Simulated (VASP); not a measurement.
# LaGaO3 (Pm-3m) in VASP: a series of runs

Runs on LaGaO3. Level: PBEsol. Tasks: single point.

Everything below comes from runs of VASP 6.6.1. Logs are shortened: lines on timing, memory, paths and dates and some standing lists are left out, and cuts for length are marked.

### Step 1. The cell of the first run

It takes space group Pm-3m (No. 221, cubic). The conventional cell has a = 3.861 Å, b = 3.861 Å, c = 3.861 Å, α = 90.00°, β = 90.00°, γ = 90.00°. La (site symmetry m-3m) has 12 O at 2.73 Å and 8 Ga at 3.34 Å within 3.6 Å. Within 2.6 Å of Ga (site symmetry m-3m) lie 6 O at 1.93 Å. O (site symmetry 4/mmm) has 2 Ga at 1.93 Å within 2.6 Å.

### Step 2. Single point, PBEsol

Contents of INCAR:

```
SYSTEM = LaGaO3
ALGO = Normal
EDIFF = 1E-6
ENCUT = 520
GGA = PS
ISIF = 2
ISMEAR = 0
LASPH = .True.
LCHARG = .False.
LREAL = .False.
LWAVE = .False.
NBANDS = 29
NELM = 60
PREC = Accurate
SIGMA = 0.01
```

Contents of KPOINTS:

```
k-points
0
Gamma
  5 5 5
  0 0 0
```

Contents of POSCAR:

```
LaGaO3
1.0
    3.8605649758      0.0000000000      0.0000000000
    0.0000000000      3.8605649758      0.0000000000
    0.0000000000      0.0000000000      3.8605649758
La Ga O
1 1 3
Direct
    0.5000000000      0.5000000000      0.5000000000
    0.0000000000      0.0000000000      0.0000000000
    0.0000000000      0.5000000000      0.0000000000
    0.0000000000      0.0000000000      0.5000000000
    0.5000000000      0.0000000000      0.0000000000
```

Potentials or basis: VASP PAW PBE potentials, release 64 (La, Ga_d, O).

The run is started by

```
$ cat potpaw_PBE.64/La/POTCAR potpaw_PBE.64/Ga_d/POTCAR potpaw_PBE.64/O/POTCAR > POTCAR
$ mpirun -np 1 vasp_std > vasp.out
```

OUTCAR:

```text
SYSTEM = LaGaO3
   EDIFF = 1E-6
   ENCUT = 520
   GGA = PS
   ISIF = 2
   ISMEAR = 0
   LASPH = .True.
   LREAL = .False.
   NELM = 60
   PREC = Accurate

 ion  position               nearest neighbor table
   1  0.500  0.500  0.500-   3 2.73   4 2.73   5 2.73   3 2.73   5 2.73   4 2.73   5 2.73   5 2.73
                             3 2.73   4 2.73   3 2.73   4 2.73
   2  0.000  0.000  0.000-   3 1.93   4 1.93   5 1.93   4 1.93   3 1.93   5 1.93
   3  0.000  0.500  0.000-   2 1.93   2 1.93   1 2.73   1 2.73   1 2.73   1 2.73
   4  0.000  0.000  0.500-   2 1.93   2 1.93   1 2.73   1 2.73   1 2.73   1 2.73
   5  0.500  0.000  0.000-   2 1.93   2 1.93   1 2.73   1 2.73   1 2.73   1 2.73

  LATTYP: Found a simple cubic cell.
 ALAT       =     3.8605649758

  Lattice vectors:

 A1 = (   3.8605649758,   0.0000000000,   0.0000000000)
 A2 = (   0.0000000000,   3.8605649758,   0.0000000000)
 A3 = (   0.0000000000,   0.0000000000,   3.8605649758)

Analysis of symmetry for initial positions (statically):
=====================================================================
 Subroutine PRICEL returns:
 Original cell was already a primitive cell.

 Routine SETGRP: Setting up the symmetry group for a
 simple cubic supercell.

 Subroutine GETGRP returns: Found 48 space group operations
 (whereof 48 operations were pure point group operations)
 out of a pool of 48 trial point group operations.

The static configuration has the point symmetry O_h .

Analysis of symmetry for dynamics (positions and initial velocities):
=====================================================================
 Subroutine PRICEL returns:
 Original cell was already a primitive cell.

 Routine SETGRP: Setting up the symmetry group for a
 simple cubic supercell.

 Subroutine GETGRP returns: Found 48 space group operations
 (whereof 48 operations were pure point group operations)
 out of a pool of 48 trial point group operations.

The dynamic configuration has the point symmetry O_h .

 Subroutine INISYM returns: Found 48 space group operations
 (whereof 48 operations are pure point group operations),
 and found     1 'primitive' translations

----------------------------------------------------------------------------------------

                                     Primitive cell

  volume of cell :      57.5377

  direct lattice vectors                    reciprocal lattice vectors
     3.860564976  0.000000000  0.000000000     0.259029444  0.000000000  0.000000000
     0.000000000  3.860564976  0.000000000     0.000000000  0.259029444  0.000000000
     0.000000000  0.000000000  3.860564976     0.000000000  0.000000000  0.259029444

  length of vectors
     3.860564976  3.860564976  3.860564976     0.259029444  0.259029444  0.259029444

  position of ions in fractional coordinates (direct lattice)
     0.500000000  0.500000000  0.500000000
     0.000000000  0.000000000  0.000000000
     0.000000000  0.500000000  0.000000000
     0.000000000  0.000000000  0.500000000
     0.500000000  0.000000000  0.000000000

  ion indices of the primitive-cell ions
   primitive index   ion index
                 1           1
                 2           2
                 3           3
                 4           4
                 5           5

----------------------------------------------------------------------------------------

 KPOINTS: k-points

Automatic generation of k-mesh.
 Grid dimensions read from file:
 generate k-points for:    5    5    5

 Generating k-lattice:

  Cartesian coordinates                     Fractional coordinates (reciprocal lattice)
     0.051805889  0.000000000  0.000000000     0.200000000  0.000000000  0.000000000
     0.000000000  0.051805889  0.000000000     0.000000000  0.200000000  0.000000000
     0.000000000  0.000000000  0.051805889     0.000000000  0.000000000  0.200000000

  Length of vectors
     0.051805889  0.051805889  0.051805889

  Shift w.r.t. Gamma in fractional coordinates (k-lattice)
     0.000000000  0.000000000  0.000000000

 Subroutine IBZKPT returns following result:
 ===========================================

 Found     10 irreducible k-points:

 Following reciprocal coordinates:
            Coordinates               Weight
  0.000000  0.000000  0.000000      1.000000
  0.200000  0.000000  0.000000      6.000000
  0.400000  0.000000  0.000000      6.000000
  0.200000  0.200000  0.000000     12.000000
  0.400000  0.200000  0.000000     24.000000
  0.400000  0.400000  0.000000     12.000000
  0.200000  0.200000  0.200000      8.000000
  0.400000  0.200000  0.200000     24.000000
  0.400000  0.400000  0.200000     24.000000
  0.400000  0.400000  0.400000      8.000000
   k-points           NKPTS =     10   k-points in BZ     NKDIM =     10   number of bands    NBANDS=     29
   number of dos      NEDOS =    301   number of ions     NIONS =      5
   total plane-waves  NPLWV =  27000
   dimension x,y,z NGX =    30 NGY =   30 NGZ =   30
   dimension x,y,z NGXF=    60 NGYF=   60 NGZF=   60
   ions per type =               1   1   3
   NGX,Y,Z   is equivalent  to a cutoff of  12.92, 12.92, 12.92 a.u.
   NGXF,Y,Z  is equivalent  to a cutoff of  25.84, 25.84, 25.84 a.u.
 SYSTEM =  LaGaO3
   PREC   = accura    normal or accurate (medium, high low for compatibility)
   ISTART =      0    job   : 0-new  1-cont  2-samecut
   ICHARG =      2    charge: 1-file 2-atom 10-const
   ISPIN  =      1    spin polarized calculation?
   LNONCOLLINEAR =      F non collinear calculations
   LSORBIT =      F    spin-orbit coupling
   LASPH  =      T    aspherical Exc in radial PAW
   ENCUT  =  520.0 eV  38.22 Ry    6.18 a.u.   7.18  7.18  7.18*2*pi/ulx,y,z
   NELM   =     60;   NELMIN=  2; NELMDL= -5     # of ELM steps
   EDIFF  = 0.1E-05   stopping-criterion for ELM
   LREAL  =      F    real-space projection
   EDIFFG = 0.1E-04   stopping-criterion for IOM
   NSW    =      0    number of steps for IOM
   IBRION =     -1    ionic relax: 0-MD 1-quasi-New 2-CG
   NFREE  =      0    steps in history (QN), initial steepest desc. (CG)
   ISIF   =      2    stress and relaxation
   ISYM   =      2    0-nonsym 1-usesym 2-fastsym
   POTIM  = 0.5000    time-step for ionic-motion
   TEBEG  =    0.0;   TEEND  =   0.0 temperature during run
   PSTRESS=    0.0 pullay stress
   NELECT =      42.0000    total number of electrons
   NUPDOWN=      -1.0000    fix difference up-down
   EMIN   =  10.00;   EMAX   =-10.00  energy-range for DOS
   EFERMI =   0.00;   METHOD = LEGACY
   ISMEAR =     0;   SIGMA  =   0.01  broadening in eV -4-tet -1-fermi 0-gaus
   EFERMI_NEDOS =   21; number of points for ismear=-14 and -15
   IALGO  =     38    algorithm
   IMIX   =      4    mixing-type and parameters
     AMIX     =   0.40;   BMIX     =  1.00
     AMIX_MAG =   1.60;   BMIX_MAG =  1.00
  volume/ion in A,a.u.               =      11.51        77.66
  Fermi-wavevector in a.u.,A,eV,Ry     =   1.474033  2.785518 29.562356  2.172772
  Thomas-Fermi vector in A             =   2.588853
   LORBIT       =      0    0 simple, 1 ext, 2 COOP (PROOUT), +10 PAW based schemes
   GGA     = PS    functional components
   LHFCALC =     F    Hartree Fock is set to
   AEXX    =    0.0000 exact exchange contribution
   IVDW    =     0    specifies the selected vdW correction
   LEPSILON=     F    determine dielectric tensor
   LRPA    =     F    only Hartree local field effects (RPA)
 non-spin polarized calculation
 Gauss-broadening in eV      SIGMA  =   0.01
  energy-cutoff  :      520.00
  volume of cell :       57.54
 maximum number of plane-waves:      1562
 NGX is ok and might be reduce to    30
   NGX = 15   NGY = 15   NGZ = 15

 number of electron      42.0000019 magnetization

 Free energy of the ion-electron system (eV)
  ---------------------------------------------------
  ext. energy  EPLUGINS =         0.00000000
  ---------------------------------------------------
  free energy    TOTEN  =       -37.91116328 eV

  energy without entropy =      -37.91116328  energy(sigma->0) =      -37.91116328

 E-fermi :   7.1607     XC(G=0): -12.2136

 val. band max:        7.0500629624   @ k =   0.4000   0.4000   0.0000
 cond. band min:      10.4044614229   @ k =   0.0000   0.0000   0.0000
 fundamental gap:      3.3543984604
 Fermi energy:         7.1607064601

 k-point     1 :       0.0000    0.0000    0.0000
  band No.  band energies     occupation
      1     -23.4915      2.00000
      2     -10.9975      2.00000
      3      -9.4723      2.00000
      4      -9.4723      2.00000
      5      -7.0469      2.00000
      6      -7.0469      2.00000
[... 21 lines left out ...]
     28      11.7377      0.00000
     29      11.9428      0.00000

 k-point     2 :       0.2000    0.0000    0.0000
  band No.  band energies     occupation
      1     -23.4662      2.00000
      2     -11.0752      2.00000
      3      -9.5914      2.00000
      4      -9.4560      2.00000
      5      -7.0083      2.00000
      6      -7.0083      2.00000
[... 21 lines left out ...]
     28      11.8498      0.00000
     29      11.9228      0.00000

 k-point     3 :       0.4000    0.0000    0.0000
  band No.  band energies     occupation
      1     -23.4246      2.00000
      2     -11.2931      2.00000
      3      -9.5483      2.00000
      4      -9.4293      2.00000
      5      -6.9452      2.00000
      6      -6.9452      2.00000
[... 21 lines left out ...]
     28      11.8189      0.00000
     29      12.8731      0.00000

 k-point     4 :       0.2000    0.2000    0.0000
  band No.  band energies     occupation
      1     -23.4422      2.00000
      2     -11.0373      2.00000
      3      -9.7364      2.00000
      4      -9.4717      2.00000
      5      -6.9651      2.00000
      6      -6.8964      2.00000
[... 149 lines left out ...]
     28      11.8293      0.00000
     29      13.3934      0.00000

 k-point     9 :       0.4000    0.4000    0.2000
  band No.  band energies     occupation
      1     -23.3484      2.00000
      2     -10.4166      2.00000
      3      -9.9480      2.00000
      4      -9.6202      2.00000
      5      -7.1862      2.00000
      6      -6.9065      2.00000
[... 21 lines left out ...]
     28      11.7624      0.00000
     29      13.3938      0.00000

 k-point    10 :       0.4000    0.4000    0.4000
  band No.  band energies     occupation
      1     -23.3174      2.00000
      2      -9.9797      2.00000
      3      -9.6102      2.00000
      4      -9.6102      2.00000
      5      -7.4575      2.00000
      6      -7.4575      2.00000
[... 21 lines left out ...]
     28      11.8844      0.00000
     29      12.7546      0.00000

------------------------ aborting loop because EDIFF is reached ----------------------------------------

  FORCE on cell =-STRESS in cart. coord.  units (eV):
  Direction    XX          YY          ZZ          XY          YZ          ZX
  --------------------------------------------------------------------------------------
  -------------------------------------------------------------------------------------
  Total        0.3118335      0.3118335      0.3118335     -0.0000000      0.0000000     -0.0000000
  in kB        8.6832188      8.6832188      8.6832188     -0.0000000      0.0000000     -0.0000000
  external PRESSURE =       8.6832188 kB  Pullay stress =       0.0000000 kB

 VOLUME and BASIS-vectors are now :
 -----------------------------------------------------------------------------
  energy-cutoff  :      520.00
  volume of cell :       57.54
      direct lattice vectors                 reciprocal lattice vectors
     3.860564976  0.000000000  0.000000000     0.259029444  0.000000000  0.000000000
     0.000000000  3.860564976  0.000000000     0.000000000  0.259029444  0.000000000
     0.000000000  0.000000000  3.860564976     0.000000000  0.000000000  0.259029444

 POSITION                                       TOTAL-FORCE (eV/Angst)
 -----------------------------------------------------------------------------------
      1.93028      1.93028      1.93028         0.000000      0.000000      0.000000
      0.00000      0.00000      0.00000         0.000000      0.000000      0.000000
      0.00000      1.93028      0.00000         0.000000      0.000000      0.000000
      0.00000      0.00000      1.93028         0.000000      0.000000      0.000000
      1.93028      0.00000      0.00000         0.000000      0.000000      0.000000
 -----------------------------------------------------------------------------------
    total drift:                                0.000000     -0.000000      0.000000

  FREE ENERGIE OF THE ION-ELECTRON SYSTEM (eV)
  ---------------------------------------------------
  free  energy   TOTEN  =       -37.9111632813 eV

  energy  without entropy=      -37.9111632813  energy(sigma->0) =      -37.91116328
```

Run time: 23 s. Hardware: 1 thread of Intel Xeon Platinum 8488C (Sapphire Rapids), shared host; peak memory 0.19 GiB.

What came out:

| Item | Value |
| --- | --- |
| Free energy | -37.9112 eV |
| Pressure | 0.9 GPa |
| Band gap on the k mesh | 3.35 eV, indirect (least direct gap 3.57 eV) |

Caveat: the PAW data sets were made with another functional, which shifts forces and pressure a little; spin-orbit coupling is left out, which moves the levels of the heavy elements. Expect the measured gap to be larger: semilocal functionals such as PBEsol lack the derivative discontinuity.

### Step 3. Single point, PBEsol

This run uses another cell than the first one, of 11.99 Å³/atom, 1.042 times its volume.

Contents of INCAR:

```
ALGO     = Normal         # electronic algorithm
EDIFF    = 1E-6           # SCF threshold, eV
ENCUT    = 520            # plane-wave cutoff, eV
GGA      = PS             # functional
ISIF     = 2              # what is computed and relaxed
ISMEAR   = 0              # smearing method
LASPH    = True           # aspherical terms in the spheres
LCHARG   = False          # write CHGCAR
LREAL    = False          # projectors in reciprocal space
LWAVE    = False          # write WAVECAR
NBANDS   = 29             # bands
NELM     = 60             # most SCF steps
PREC     = Accurate       # precision mode
SIGMA    = 0.01           # smearing width, eV
```

Contents of KPOINTS:

```
k-points
0
Gamma
  5 5 5
```

Changes to POSCAR since step 2:

```diff
@@ -2,5 +2,5 @@
 1.0
-    3.8605649758      0.0000000000      0.0000000000
-    0.0000000000      3.8605649758      0.0000000000
-    0.0000000000      0.0000000000      3.8605649758
+    3.9134560000      0.0000000000      0.0000000000
+    0.0000000000      3.9134560000      0.0000000000
+    0.0000000000      0.0000000000      3.9134560000
 La Ga O
```

Potentials or basis: VASP PAW PBE potentials, release 64 (La, Ga_d, O).

The run is started by

```
$ cat potpaw_PBE.64/La/POTCAR potpaw_PBE.64/Ga_d/POTCAR potpaw_PBE.64/O/POTCAR > POTCAR
$ mpirun -np 1 vasp_std > vasp.out
```

Run time: 24 s. Hardware: 1 thread of Intel Xeon Platinum 8488C (Sapphire Rapids), shared host; peak memory 0.18 GiB.

The run converged. Its results:

```yaml
Free_energy: -37.8695 eV
Pressure: -6.5 GPa
Band_gap_on_the_k_mesh: 3.32 eV, indirect (least direct gap 3.52 eV)
```

Levels at points of the mesh, in eV from the valence-band top:
```
           k point  band 19  band 20  band 21  band 22  band 23  band 24
(0.00, 0.00, 0.00)    -0.20    -0.20    -0.20     3.32     3.32     3.48
```

Caveat: the PAW data sets were made with another functional, which shifts forces and pressure a little; spin-orbit coupling is left out, which moves the levels of the heavy elements. As with any semilocal functional, this PBEsol gap is likely too small.

### Step 4. Single point, PBEsol

This run uses another cell than the first one, of 12.47 Å³/atom, 1.083 times its volume.

Contents of INCAR:

```
ALGO = Normal
EDIFF = 1E-6
ENCUT = 520
GGA = PS
ISIF = 2
ISMEAR = 0
LASPH = T
LCHARG = T
LELF = T
LREAL = F
LVHAR = T
LWAVE = F
NBANDS = 29
NELM = 100
PREC = Accurate
SIGMA = 0.01
```

KPOINTS is that of step 3.

Changes to POSCAR since step 3:

```diff
@@ -2,5 +2,5 @@
 1.0
-    3.9134560000      0.0000000000      0.0000000000
-    0.0000000000      3.9134560000      0.0000000000
-    0.0000000000      0.0000000000      3.9134560000
+    3.9649547478      0.0000000000      0.0000000000
+    0.0000000000      3.9649547478      0.0000000000
+    0.0000000000      0.0000000000      3.9649547478
 La Ga O
```

The run is started by

```
$ cat potpaw_PBE.64/La/POTCAR potpaw_PBE.64/Ga_d/POTCAR potpaw_PBE.64/O/POTCAR > POTCAR
$ mpirun -np 1 vasp_std > vasp.out
```

It took 25 s on 1 thread of Intel Xeon Platinum 8488C (Sapphire Rapids), shared host; peak memory 0.19 GiB.

The run converged. Its results:

```
Free energy            : -37.7287 eV
Pressure               : -12.4 GPa
Band gap on the k mesh : 3.03 eV, indirect (least direct gap 3.22 eV)
```

Levels at points of the mesh, in eV from the valence-band top:
```csv
k point,band 19,band 20,band 21,band 22,band 23,band 24
"(0.00, 0.00, 0.00)",-0.19,-0.19,-0.19,3.03,3.28,3.28
```

Caveat: the PAW data sets were made with another functional, which shifts forces and pressure a little; spin-orbit coupling is left out, which moves the levels of the heavy elements.

[end of part 1 of 2]
